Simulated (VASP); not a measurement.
A run of VASP 6.6.1:

File INCAR:

```
  PREC = Accurate
  ENCUT = 520
  EDIFF = 1E-7
  ISMEAR = 0
  SIGMA = 0.1
  LREAL = F
  LASPH = T
  NELM = 100
  ALGO = Fast
  ISIF = 2
  LWAVE = F
  LCHARG = F
  GGA = PE
  NBANDS = 17
```

The input KPOINTS:

```
Automatic mesh
0
Gamma
  14 14 14
```

Contents of POSCAR:

```
ZrOs
1.0
    3.2144236580      0.0000000000      0.0000000000
    0.0000000000      3.2144236580      0.0000000000
    0.0000000000      0.0000000000      3.2144236580
Zr Os
1 1
Direct
    0.5000000000      0.5000000000      0.5000000000
    0.0000000000      0.0000000000      0.0000000000
```

Potentials or basis: VASP PAW PBE potentials, release 64 (Zr_sv, Os).

The run is started by

```console
$ cat potpaw_PBE.64/Zr_sv/POTCAR potpaw_PBE.64/Os/POTCAR > POTCAR
$ mpirun -np 1 vasp_std > vasp.out
```

Hardware: 1 thread of Intel(R) Xeon(R) Platinum 8559C (Emerald Rapids) (shared host).

**Question.** How long does it take, and how much memory?

**Answer.** Wall time 43 s on 1 thread of Intel(R) Xeon(R) Platinum 8559C (Emerald Rapids), with other jobs on the host, peak memory 0.19 GiB. Counts: scf iterations 25, k points 120.
